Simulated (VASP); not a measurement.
# La3AlN (Pm-3m) in VASP: single point with PBEsol

Aim: the single point of La3AlN with PBEsol.

Everything below comes from runs of VASP 6.6.1. Logs are shortened: lines on timing, memory, paths and dates and some standing lists are left out, and cuts for length are marked.

## Step 1: The structure

It takes space group Pm-3m (No. 221, cubic). Conventional cell: a = 5.098 Å, b = 5.098 Å, c = 5.098 Å, α = 90.00°, β = 90.00°, γ = 90.00°. La (site symmetry 4/mmm) is surrounded by 2 N at 2.55 Å. Al (site symmetry m-3m) is surrounded by 12 La at 3.60 Å. Around N (site symmetry m-3m) lie 6 La at 2.55 Å.

The cell comes from a database or a generator and needn't be the stable form of this composition.

## Step 2: Single point, PBEsol

INCAR reads:

```
PREC     = Accurate       # precision mode
ENCUT    = 520            # plane-wave cutoff, eV
EDIFF    = 1E-6           # SCF threshold, eV
ISMEAR   = 1              # smearing method
SIGMA    = 0.1            # smearing width, eV
LREAL    = F              # projectors in reciprocal space
LASPH    = T              # aspherical terms in the spheres
NELM     = 80             # most SCF steps
ALGO     = Normal         # electronic algorithm
ISIF     = 2              # what is computed and relaxed
LWAVE    = F              # write WAVECAR
LCHARG   = F              # write CHGCAR
GGA      = PS             # functional
NBANDS   = 28             # bands
```

KPOINTS reads:

```
regular mesh
0
Gamma
  7 7 7
```

POSCAR reads:

```
La3AlN
1.0
    5.0975200000      0.0000000000      0.0000000000
    0.0000000000      5.0975200000      0.0000000000
    0.0000000000      0.0000000000      5.0975200000
La Al N
3 1 1
Direct
    0.5000000000      0.5000000000      0.0000000000
    0.0000000000      0.5000000000      0.5000000000
    0.5000000000      0.0000000000      0.5000000000
    0.0000000000      0.0000000000      0.0000000000
    0.5000000000      0.5000000000      0.5000000000
```

Potentials or basis: VASP PAW PBE potentials, release 64 (La, Al, N).

Run with:

```
$ cat potpaw_PBE.64/La/POTCAR potpaw_PBE.64/Al/POTCAR potpaw_PBE.64/N/POTCAR > POTCAR
$ mpirun -np 1 vasp_std > vasp.out
```

OUTCAR:

```text
PREC = Accurate
   ENCUT = 520
   EDIFF = 1E-6
   ISMEAR = 1
   LREAL = F
   LASPH = T
   NELM = 80
   ISIF = 2
   GGA = PS

 ion  position               nearest neighbor table
   1  0.500  0.500  0.000-   5 2.55   5 2.55   2 3.60   2 3.60   3 3.60   3 3.60   3 3.60   3 3.60
                             2 3.60   2 3.60
   2  0.000  0.500  0.500-   5 2.55   5 2.55   1 3.60   1 3.60   3 3.60   1 3.60   3 3.60   3 3.60
                             1 3.60   3 3.60
   3  0.500  0.000  0.500-   5 2.55   5 2.55   1 3.60   1 3.60   1 3.60   2 3.60   2 3.60   1 3.60
                             2 3.60   2 3.60
   4  0.000  0.000  0.000-
   5  0.500  0.500  0.500-   1 2.55   2 2.55   3 2.55   1 2.55   3 2.55   2 2.55

  LATTYP: Found a simple cubic cell.
 ALAT       =     5.0975200000

  Lattice vectors:

 A1 = (   5.0975200000,   0.0000000000,   0.0000000000)
 A2 = (   0.0000000000,   5.0975200000,   0.0000000000)
 A3 = (   0.0000000000,   0.0000000000,   5.0975200000)

Analysis of symmetry for initial positions (statically):
=====================================================================
 Subroutine PRICEL returns:
 Original cell was already a primitive cell.

 Routine SETGRP: Setting up the symmetry group for a
 simple cubic supercell.

 Subroutine GETGRP returns: Found 48 space group operations
 (whereof 48 operations were pure point group operations)
 out of a pool of 48 trial point group operations.

The static configuration has the point symmetry O_h .

Analysis of symmetry for dynamics (positions and initial velocities):
=====================================================================
 Subroutine PRICEL returns:
 Original cell was already a primitive cell.

 Routine SETGRP: Setting up the symmetry group for a
 simple cubic supercell.

 Subroutine GETGRP returns: Found 48 space group operations
 (whereof 48 operations were pure point group operations)
 out of a pool of 48 trial point group operations.

The dynamic configuration has the point symmetry O_h .

 Subroutine INISYM returns: Found 48 space group operations
 (whereof 48 operations are pure point group operations),
 and found     1 'primitive' translations

----------------------------------------------------------------------------------------

                                     Primitive cell

  volume of cell :     132.4576

  direct lattice vectors                    reciprocal lattice vectors
     5.097520000  0.000000000  0.000000000     0.196173826  0.000000000  0.000000000
     0.000000000  5.097520000  0.000000000     0.000000000  0.196173826  0.000000000
     0.000000000  0.000000000  5.097520000     0.000000000  0.000000000  0.196173826

  length of vectors
     5.097520000  5.097520000  5.097520000     0.196173826  0.196173826  0.196173826

  position of ions in fractional coordinates (direct lattice)
     0.500000000  0.500000000  0.000000000
     0.000000000  0.500000000  0.500000000
     0.500000000  0.000000000  0.500000000
     0.000000000  0.000000000  0.000000000
     0.500000000  0.500000000  0.500000000

  ion indices of the primitive-cell ions
   primitive index   ion index
                 1           1
                 2           2
                 3           3
                 4           4
                 5           5

----------------------------------------------------------------------------------------

 KPOINTS: regular mesh

Automatic generation of k-mesh.
 Grid dimensions read from file:
 generate k-points for:    7    7    7

 Generating k-lattice:

  Cartesian coordinates                     Fractional coordinates (reciprocal lattice)
     0.028024832  0.000000000  0.000000000     0.142857143  0.000000000  0.000000000
     0.000000000  0.028024832  0.000000000     0.000000000  0.142857143  0.000000000
     0.000000000  0.000000000  0.028024832     0.000000000  0.000000000  0.142857143

  Length of vectors
     0.028024832  0.028024832  0.028024832

  Shift w.r.t. Gamma in fractional coordinates (k-lattice)
     0.000000000  0.000000000  0.000000000

 Subroutine IBZKPT returns following result:
 ===========================================

 Found     20 irreducible k-points:

 Following reciprocal coordinates:
            Coordinates               Weight
  0.000000  0.000000  0.000000      1.000000
  0.142857  0.000000  0.000000      6.000000
  0.285714  0.000000  0.000000      6.000000
  0.428571  0.000000  0.000000      6.000000
  0.142857  0.142857  0.000000     12.000000
  0.285714  0.142857  0.000000     24.000000
[... 12 lines left out ...]
  0.428571  0.428571  0.285714     24.000000
  0.428571  0.428571  0.428571      8.000000
   k-points           NKPTS =     20   k-points in BZ     NKDIM =     20   number of bands    NBANDS=     28
   number of dos      NEDOS =    301   number of ions     NIONS =      5
   total plane-waves  NPLWV =  64000
   dimension x,y,z NGX =    40 NGY =   40 NGZ =   40
   dimension x,y,z NGXF=    80 NGYF=   80 NGZF=   80
   ions per type =               3   1   1
   NGX,Y,Z   is equivalent  to a cutoff of  13.05, 13.05, 13.05 a.u.
   NGXF,Y,Z  is equivalent  to a cutoff of  26.09, 26.09, 26.09 a.u.
 SYSTEM =  unknown system
   PREC   = accura    normal or accurate (medium, high low for compatibility)
   ISTART =      0    job   : 0-new  1-cont  2-samecut
   ICHARG =      2    charge: 1-file 2-atom 10-const
   ISPIN  =      1    spin polarized calculation?
   LNONCOLLINEAR =      F non collinear calculations
   LSORBIT =      F    spin-orbit coupling
   LASPH  =      T    aspherical Exc in radial PAW
   ENCUT  =  520.0 eV  38.22 Ry    6.18 a.u.   9.48  9.48  9.48*2*pi/ulx,y,z
   NELM   =     80;   NELMIN=  2; NELMDL= -5     # of ELM steps
   EDIFF  = 0.1E-05   stopping-criterion for ELM
   LREAL  =      F    real-space projection
   EDIFFG = 0.1E-04   stopping-criterion for IOM
   NSW    =      0    number of steps for IOM
   IBRION =     -1    ionic relax: 0-MD 1-quasi-New 2-CG
   NFREE  =      0    steps in history (QN), initial steepest desc. (CG)
   ISIF   =      2    stress and relaxation
   ISYM   =      2    0-nonsym 1-usesym 2-fastsym
   POTIM  = 0.5000    time-step for ionic-motion
   TEBEG  =    0.0;   TEEND  =   0.0 temperature during run
   PSTRESS=    0.0 pullay stress
   NELECT =      41.0000    total number of electrons
   NUPDOWN=      -1.0000    fix difference up-down
   EMIN   =  10.00;   EMAX   =-10.00  energy-range for DOS
   EFERMI =   0.00;   METHOD = LEGACY
   ISMEAR =     1;   SIGMA  =   0.10  broadening in eV -4-tet -1-fermi 0-gaus
   EFERMI_NEDOS =   21; number of points for ismear=-14 and -15
   IALGO  =     38    algorithm
   IMIX   =      4    mixing-type and parameters
     AMIX     =   0.40;   BMIX     =  1.00
     AMIX_MAG =   1.60;   BMIX_MAG =  1.00
  volume/ion in A,a.u.               =      26.49       178.77
  Fermi-wavevector in a.u.,A,eV,Ry     =   1.107415  2.092711 16.685758  1.226369
  Thomas-Fermi vector in A             =   2.243929
   LORBIT       =      0    0 simple, 1 ext, 2 COOP (PROOUT), +10 PAW based schemes
   GGA     = PS    functional components
   LHFCALC =     F    Hartree Fock is set to
   AEXX    =    0.0000 exact exchange contribution
   IVDW    =     0    specifies the selected vdW correction
   LEPSILON=     F    determine dielectric tensor
   LRPA    =     F    only Hartree local field effects (RPA)
 non-spin polarized calculation
 Methfessel and Paxton  Order N= 1 SIGMA  =   0.10
  energy-cutoff  :      520.00
  volume of cell :      132.46
 maximum number of plane-waves:      3596
 NGX is ok and might be reduce to    40
   NGX = 19   NGY = 19   NGZ = 19

 number of electron      40.9999998 magnetization

 Free energy of the ion-electron system (eV)
  ---------------------------------------------------
  ext. energy  EPLUGINS =         0.00000000
  ---------------------------------------------------
  free energy    TOTEN  =       -32.65826551 eV

  energy without entropy =      -32.66210682  energy(sigma->0) =      -32.65954595

 E-fermi :   7.4707     XC(G=0):  -9.9390

 val. band max:        7.4467112291   @ k =   0.4286   0.2857   0.2857
 cond. band min:       7.5447524900   @ k =   0.4286   0.1429   0.1429
 fundamental gap:      0.0980412609
 Fermi energy:         7.4707446063

 k-point     1 :       0.0000    0.0000    0.0000
  band No.  band energies     occupation
      1     -25.0673      2.00000
      2     -24.7379      2.00000
      3     -24.7379      2.00000
      4      -9.4132      2.00000
      5      -9.4132      2.00000
      6      -9.4132      2.00000
[... 20 lines left out ...]
     27       9.7906      0.00000
     28       9.7922      0.00000

 k-point     2 :       0.1429    0.0000    0.0000
  band No.  band energies     occupation
      1     -25.0531      2.00000
      2     -24.7524      2.00000
      3     -24.7377      2.00000
      4      -9.4108      2.00000
      5      -9.3794      2.00000
      6      -9.3794      2.00000
[... 20 lines left out ...]
     27       9.7798      0.00000
     28       9.7816      0.00000

 k-point     3 :       0.2857    0.0000    0.0000
  band No.  band energies     occupation
      1     -25.0148      2.00000
      2     -24.7913      2.00000
      3     -24.7372      2.00000
      4      -9.3957      2.00000
      5      -9.2916      2.00000
      6      -9.2916      2.00000
[... 20 lines left out ...]
     27       9.7208      0.00000
     28       9.7259      0.00000

 k-point     4 :       0.4286    0.0000    0.0000
  band No.  band energies     occupation
      1     -24.9694      2.00000
      2     -24.8372      2.00000
      3     -24.7368      2.00000
      4      -9.3661      2.00000
      5      -9.2011      2.00000
      6      -9.2011      2.00000
[... 454 lines left out ...]
     27       9.5858      0.00000
     28       9.6648      0.00000

 k-point    19 :       0.4286    0.4286    0.2857
  band No.  band energies     occupation
      1     -24.8697      2.00000
      2     -24.8388      2.00000
      3     -24.8257      2.00000
      4     -10.5898      2.00000
      5      -9.1931      2.00000
      6      -9.0839      2.00000
[... 20 lines left out ...]
     27       9.4551     -0.00000
     28       9.6879      0.00000

 k-point    20 :       0.4286    0.4286    0.4286
  band No.  band energies     occupation
      1     -24.8548      2.00000
      2     -24.8382      2.00000
      3     -24.8382      2.00000
      4     -10.7660      2.00000
      5      -9.1935      2.00000
      6      -9.1838      2.00000
[... 20 lines left out ...]
     27       9.4715      0.00000
     28       9.5536      0.00000

------------------------ aborting loop because EDIFF is reached ----------------------------------------

  FORCE on cell =-STRESS in cart. coord.  units (eV):
  Direction    XX          YY          ZZ          XY          YZ          ZX
  --------------------------------------------------------------------------------------
  -------------------------------------------------------------------------------------
  Total       -2.3197504     -2.3197504     -2.3197504     -0.0000000     -0.0000000     -0.0000000
  in kB      -28.0591828    -28.0591828    -28.0591828     -0.0000000     -0.0000000     -0.0000000
  external PRESSURE =     -28.0591828 kB  Pullay stress =       0.0000000 kB

 VOLUME and BASIS-vectors are now :
 -----------------------------------------------------------------------------
  energy-cutoff  :      520.00
  volume of cell :      132.46
      direct lattice vectors                 reciprocal lattice vectors
     5.097520000  0.000000000  0.000000000     0.196173826  0.000000000  0.000000000
     0.000000000  5.097520000  0.000000000     0.000000000  0.196173826  0.000000000
     0.000000000  0.000000000  5.097520000     0.000000000  0.000000000  0.196173826

 POSITION                                       TOTAL-FORCE (eV/Angst)
 -----------------------------------------------------------------------------------
      2.54876      2.54876      0.00000         0.000000      0.000000      0.000000
      0.00000      2.54876      2.54876         0.000000      0.000000      0.000000
      2.54876      0.00000      2.54876         0.000000      0.000000      0.000000
      0.00000      0.00000      0.00000         0.000000      0.000000      0.000000
      2.54876      2.54876      2.54876         0.000000      0.000000      0.000000
 -----------------------------------------------------------------------------------
    total drift:                                0.000000     -0.000000     -0.000000

  FREE ENERGIE OF THE ION-ELECTRON SYSTEM (eV)
  ---------------------------------------------------
  free  energy   TOTEN  =       -32.6582655127 eV

  energy  without entropy=      -32.6621068162  energy(sigma->0) =      -32.65954595
```

It took 88 s on 1 thread of Intel Xeon Platinum 8259CL at 2.50GHz (Skylake/Cascade Lake), shared host; peak memory 0.29 GiB.

Results:

| Quantity | Value |
| --- | --- |
| Free energy | -32.6583 eV |
| Pressure | -2.8 GPa |
| Band gap on the k mesh | none (metal or under the smearing width) |

Caveat: the PAW data sets were made with another functional, which shifts forces and pressure a little.
